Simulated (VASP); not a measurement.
# Ca8F17 (a cell with a defect) in VASP: notebook, part 2 of 2

VASP 6.6.1.

## Step 3: Single point, PBE0, collinear spin

POSCAR

```
Ca8F17
1.0
    0.0000000000      5.5104352200      5.5104352200
    5.5104352200      0.0000000000      5.5104352200
    5.5104352200      5.5104352200      0.0000000000
Ca F
8 17
Direct
    0.0000000000      0.0000000000      0.0000000000
    0.0000000000      0.0000000000      0.5000000000
    0.0000000000      0.5000000000      0.0000000000
    0.0000000000      0.5000000000      0.5000000000
    0.5000000000      0.0000000000      0.0000000000
    0.5000000000      0.0000000000      0.5000000000
    0.5000000000      0.5000000000      0.0000000000
    0.5000000000      0.5000000000      0.5000000000
    0.1250000000      0.1250000000      0.1250000000
    0.3933379340      0.3199861970      0.3933379340
    0.1250000000      0.1250000000      0.6250000000
    0.3750000000      0.3750000000      0.8750000000
    0.1250000000      0.6250000000      0.1250000000
    0.3750000000      0.8750000000      0.3750000000
    0.1250000000      0.6250000000      0.6250000000
    0.3750000000      0.8750000000      0.8750000000
    0.6250000000      0.1250000000      0.1250000000
    0.8750000000      0.3750000000      0.3750000000
    0.6250000000      0.1250000000      0.6250000000
    0.8750000000      0.3750000000      0.8750000000
    0.6250000000      0.6250000000      0.1250000000
    0.8750000000      0.8750000000      0.3750000000
    0.6250000000      0.6250000000      0.6250000000
    0.8750000000      0.8750000000      0.8750000000
    0.2904380000      0.6286870000      0.2904380000
```

INCAR.step1

```
PREC = Accurate
ENCUT = 520
EDIFF = 1E-5
ISMEAR = -1
SIGMA = 0.01
LREAL = Auto
LASPH = T
NELM = 150
ALGO = Normal
ISIF = 2
LWAVE = T
LCHARG = F
ISPIN = 2
MAGMOM = 0 0 0 0 0 0 0 0 0.01 0.36 0 0 0 0.01 0 0.01 0 0 0 0 0 0.01 0 0 0.68
LORBIT = 11
NUPDOWN = 1.0
GGA = PE
NBANDS = 122
LUSENCCL = F
```

INCAR.step2

```
PREC = Accurate
ENCUT = 520
EDIFF = 1E-7
ISMEAR = -1
SIGMA = 0.01
LREAL = Auto
LASPH = T
NELM = 150
ALGO = Normal
ISIF = 2
LWAVE = F
LCHARG = F
ISPIN = 2
MAGMOM = 0 0 0 0 0 0 0 0 0.01 0.36 0 0 0 0.01 0 0.01 0 0 0 0 0 0.01 0 0 0.68
LORBIT = 11
NUPDOWN = 1.0
GGA = PE
LHFCALC = T
AEXX = 0.25
PRECFOCK = Fast
ISTART = 1
NBANDS = 122
LUSENCCL = F
```

KPOINTS

```
regular mesh
0
Gamma
  1 1 1
```

Potentials or basis: VASP PAW PBE potentials, release 64 (Ca_sv, F).

Started as:

```sh
$ cat potpaw_PBE.64/Ca_sv/POTCAR potpaw_PBE.64/F/POTCAR > POTCAR
$ cp INCAR.step1 INCAR
$ mpirun -np 1 vasp_gam > vasp.out
$ cp INCAR.step2 INCAR
$ mpirun -np 1 vasp_gam > vasp.out
```

OUTCAR:

```text
PREC = Accurate
   ENCUT = 520
   EDIFF = 1E-7
   ISMEAR = -1
   LREAL = Auto
   LASPH = T
   NELM = 150
   ISIF = 2
   ISPIN = 2
   LORBIT = 11
   NUPDOWN = 1.0
   GGA = PE
   LHFCALC = T
   AEXX = 0.25
   PRECFOCK = Fast
   ISTART = 1

 ion  position               nearest neighbor table
   1  0.000  0.000  0.000-   9 2.39  24 2.39  13 2.39  16 2.39  17 2.39  20 2.39  22 2.39  11 2.39

   2  0.000  0.000  0.500-  11 2.39  22 2.39  14 2.39  15 2.39  18 2.39  19 2.39   9 2.39  24 2.39

   3  0.000  0.500  0.000-  13 2.39  20 2.39   9 2.39  15 2.39  18 2.39  12 2.39  21 2.39  24 2.39
[... 12 lines left out ...]
  10  0.393  0.320  0.393-   6 2.04   4 2.52   7 2.52   8 2.52
  11  0.125  0.125  0.625-   2 2.39   1 2.39   4 2.39   6 2.39
  12  0.375  0.375  0.875-   7 2.39   5 2.39   3 2.39   8 2.39
  13  0.125  0.625  0.125-   3 2.39   1 2.39   4 2.39   7 2.39
  14  0.375  0.875  0.375-   6 2.39   5 2.39   2 2.39   8 2.39
[... 8 lines left out ...]
  23  0.625  0.625  0.625-   8 2.39   6 2.39   7 2.39   4 2.39
  24  0.875  0.875  0.875-   1 2.39   2 2.39   3 2.39   5 2.39
  25  0.290  0.629  0.290-   8 2.39   7 2.39   4 2.39

  LATTYP: Found a face centered cubic cell.
 ALAT       =    11.0208704400

  Lattice vectors:

 A1 = (   0.0000000000,   5.5104352200,   5.5104352200)
 A2 = (   5.5104352200,   0.0000000000,   5.5104352200)
 A3 = (   5.5104352200,   5.5104352200,   0.0000000000)

Analysis of symmetry for initial positions (statically):
=====================================================================
 Subroutine PRICEL returns:
 Original cell was already a primitive cell.

 Routine SETGRP: Setting up the symmetry group for a
 face centered cubic supercell.

 Subroutine GETGRP returns: Found  6 space group operations
 (whereof  2 operations were pure point group operations)
 out of a pool of 48 trial point group operations.

The static configuration has the point symmetry C_1h.
 The point group associated with its full space group is C_3v.

Analysis of symmetry for dynamics (positions and initial velocities):
=====================================================================
 Subroutine PRICEL returns:
 Original cell was already a primitive cell.

 Routine SETGRP: Setting up the symmetry group for a
 face centered cubic supercell.

 Subroutine GETGRP returns: Found  6 space group operations
 (whereof  2 operations were pure point group operations)
 out of a pool of 48 trial point group operations.

The dynamic configuration has the point symmetry C_1h.
 The point group associated with its full space group is C_3v.

Analysis of structural, dynamic, and magnetic symmetry:
=====================================================================
 Subroutine PRICEL returns:
 Original cell was already a primitive cell.

 Routine SETGRP: Setting up the symmetry group for a
 face centered cubic supercell.

 Subroutine GETGRP returns: Found  6 space group operations
 (whereof  2 operations were pure point group operations)
 out of a pool of 48 trial point group operations.

The overall configuration has the point symmetry C_1h.
 The point group associated with its full space group is C_3v.

 Subroutine INISYM returns: Found  6 space group operations
[... 135 lines left out ...]
   EFERMI_NEDOS =   21; number of points for ismear=-14 and -15
   IALGO  =     38    algorithm
   IMIX   =      1    mixing-type and parameters
     AMIX     =   0.40;   BMIX     =  1.00
     AMIX_MAG =   1.60;   BMIX_MAG =  1.00
  volume/ion in A,a.u.               =      13.39        90.33
  Fermi-wavevector in a.u.,A,eV,Ry     =   1.376670  2.601530 25.786050  1.895221
  Thomas-Fermi vector in A             =   2.501894
   LORBIT       =     11    0 simple, 1 ext, 2 COOP (PROOUT), +10 PAW based schemes
   GGA     = PE    functional components
   LHFCALC =     T    Hartree Fock is set to
   PRECFOCK=fast      Normal, Fast or Accurate (Low or Medium for compatibility)
   ENCUT4O =  -1.0   cutoff for four orbital integrals eV
   NKREDX  =     1    reduce k-point grid by
   NKREDY  =     1    reduce k-point grid by
   NKREDZ  =     1    reduce k-point grid by
   AEXX    =    0.2500 exact exchange contribution
   HFSCREEN=    0.0000 screening length (either q_TF or 0.3 A-1)
   HFSCREENC=   0.0000 screening length for correlation (either q_TF or 0.3 A-1)
   ENCUTFOCK=  -1.0 apply spherical cutoff to Coloumb kernel
   IVDW    =     0    specifies the selected vdW correction
   LEPSILON=     F    determine dielectric tensor
   LRPA    =     F    only Hartree local field effects (RPA)
 spin polarized calculation
  energy-cutoff  :      520.00
  volume of cell :      334.65
 maximum number of plane-waves:      4545
 NGX is ok and might be reduce to    60
  NGX = 30; NGY = 30; NGZ = 30

 number of electron     198.9999970 magnetization       1.0000001

 Free energy of the ion-electron system (eV)
  ---------------------------------------------------
  ext. energy  EPLUGINS =         0.00000000
  ---------------------------------------------------
  free energy    TOTEN  =      -173.44173371 eV

  energy without entropy =     -173.44173371  energy(sigma->0) =     -173.44173371

 E-fermi :  -2.5741     XC(G=0):  -7.5559

 val. band max:       -2.9383247375   @ k =   0.0000   0.0000   0.0000
 cond. band min:       0.5546111661   @ k =   0.0000   0.0000   0.0000
 fundamental gap:      3.4929359036
 Fermi energy:        -2.5740716075

 spin component 1

 k-point     1 :       0.0000    0.0000    0.0000
  band No.  band energies     occupation
      1     -41.2189      1.00000
      2     -41.2000      1.00000
      3     -41.2000      1.00000
      4     -41.0643      1.00000
      5     -41.0476      1.00000
      6     -41.0476      1.00000
[... 103 lines left out ...]
    110       9.7589      0.00000
    111       9.8486      0.00000
 Fermi energy:        -2.5740716075

 spin component 2

 k-point     1 :       0.0000    0.0000    0.0000
  band No.  band energies     occupation
      1     -41.2205      1.00000
      2     -41.2023      1.00000
      3     -41.2022      1.00000
      4     -41.0644      1.00000
      5     -41.0478      1.00000
      6     -41.0478      1.00000
[... 103 lines left out ...]
    110       9.7709      0.00000
    111       9.8493      0.00000
 [bands above 111 left out]

------------------------ aborting loop because EDIFF is reached ----------------------------------------

  FORCE on cell =-STRESS in cart. coord.  units (eV):
  Direction    XX          YY          ZZ          XY          YZ          ZX
  --------------------------------------------------------------------------------------
  -------------------------------------------------------------------------------------
  Total        1.3160666      1.3160666      1.3160666      0.4780717      0.4780717     -0.4780717
  in kB        6.3008733      6.3008733      6.3008733      2.2888424      2.2888424     -2.2888424
  external PRESSURE =       6.3008733 kB  Pullay stress =       0.0000000 kB

 VOLUME and BASIS-vectors are now :
 -----------------------------------------------------------------------------
  energy-cutoff  :      520.00
  volume of cell :      334.65
      direct lattice vectors                 reciprocal lattice vectors
     0.000000000  5.510435220  5.510435220    -0.090736935  0.090736935  0.090736935
     5.510435220  0.000000000  5.510435220     0.090736935 -0.090736935  0.090736935
     5.510435220  5.510435220  0.000000000     0.090736935  0.090736935 -0.090736935

 POSITION                                       TOTAL-FORCE (eV/Angst)
 -----------------------------------------------------------------------------------
      0.00000      0.00000      0.00000        -0.046233      0.053474     -0.046233
      2.75522      2.75522      0.00000        -0.053474      0.046233     -0.046233
      2.75522      0.00000      2.75522         0.049505     -0.049505      0.049505
      5.51044      2.75522      2.75522         0.295732     -0.295732     -0.311734
      0.00000      2.75522      2.75522        -0.046233      0.046233     -0.053474
      2.75522      5.51044      2.75522        -1.375665      1.375665     -1.375665
[... 17 lines left out ...]
      9.64326      9.64326      9.64326         0.025104     -0.025104      0.025104
      5.06478      3.20088      5.06478        -0.076390      0.076390     -0.076390
 -----------------------------------------------------------------------------------
    total drift:                                0.001616     -0.001149     -0.000449

  FREE ENERGIE OF THE ION-ELECTRON SYSTEM (eV)
  ---------------------------------------------------
  free  energy   TOTEN  =      -173.4417337090 eV

  energy  without entropy=     -173.4417337090  energy(sigma->0) =     -173.44173371

 total charge

# of ion       s       p       d       tot
------------------------------------------
    1        2.014   5.870   0.168   8.053
    2        2.014   5.870   0.168   8.053
    3        2.015   5.871   0.170   8.056
    4        2.014   5.871   0.172   8.057
    5        2.014   5.870   0.168   8.053
    6        2.022   5.882   0.208   8.112
[... 17 lines left out ...]
   24        1.740   4.421   0.000   6.161
   25        1.773   4.187   0.000   5.960
--------------------------------------------------
tot         45.758 121.846   1.400 169.005

 magnetization (x)

# of ion       s       p       d       tot
------------------------------------------
    1       -0.000  -0.000  -0.000  -0.000
    2       -0.000  -0.000  -0.000  -0.000
    3       -0.000  -0.000  -0.000  -0.000
    4       -0.000  -0.000  -0.001  -0.002
    5       -0.000  -0.000  -0.000  -0.000
    6        0.000   0.006   0.008   0.014
[... 17 lines left out ...]
   24        0.000  -0.000   0.000  -0.000
   25        0.005   0.613   0.000   0.618
--------------------------------------------------
tot          0.010   0.932   0.003   0.946
```

It took 8.3 min on 1 × NVIDIA H100 80GB with 1 thread of AMD EPYC 7R13 (Zen 3), shared host; peak memory 1.4 GiB.

What came out:

```
Free energy                                           : -173.4417 eV
Pressure                                              : 0.6 GPa
Largest force                                         : 2.771 eV/Å
Net moment                                            : 1.00 μB per cell
Site moments                                          : Ca -0.00, +0.01 (each value once); F +0.00, +0.29, +0.01, -0.00, +0.62 (each value once) μB
Valence electrons inside the program's atomic spheres : Ca 8.05, 8.06, 8.11 (each value once); F 6.16, 6.10, 6.17, 5.96 (each value once)
```

Forces in eV/Å, atoms in the order of the input:
```
Ca  -0.046  0.053 -0.046
Ca  -0.053  0.046 -0.046
Ca   0.050 -0.050  0.050
Ca   0.296 -0.296 -0.312
Ca  -0.046  0.046 -0.053
Ca  -1.376  1.376 -1.376
Ca  -0.312 -0.296  0.296
Ca   0.296  0.312  0.296
F    0.007 -0.007  0.007
F    1.600 -1.600  1.600
F    0.048 -0.048 -0.098
F   -0.019  0.019  0.019
F   -0.626 -0.838 -0.626
F    0.091  0.042  0.091
F    0.838  0.626 -0.626
F   -0.042 -0.091  0.091
F   -0.098 -0.048  0.048
F    0.019  0.019 -0.019
F    0.048  0.098  0.048
F   -0.019 -0.019 -0.019
F   -0.626  0.626  0.838
F    0.091 -0.091 -0.042
F   -0.068  0.068 -0.068
F    0.025 -0.025  0.025
F   -0.076  0.076 -0.076
```

Caveat: the k points lie up to 0.99 Å⁻¹ apart, too coarse for converged energies, forces and pressures; the PAW data sets were made with another functional, which shifts forces and pressure a little; the total moment is fixed, so each spin has its own Fermi level and the state may be an excited one.
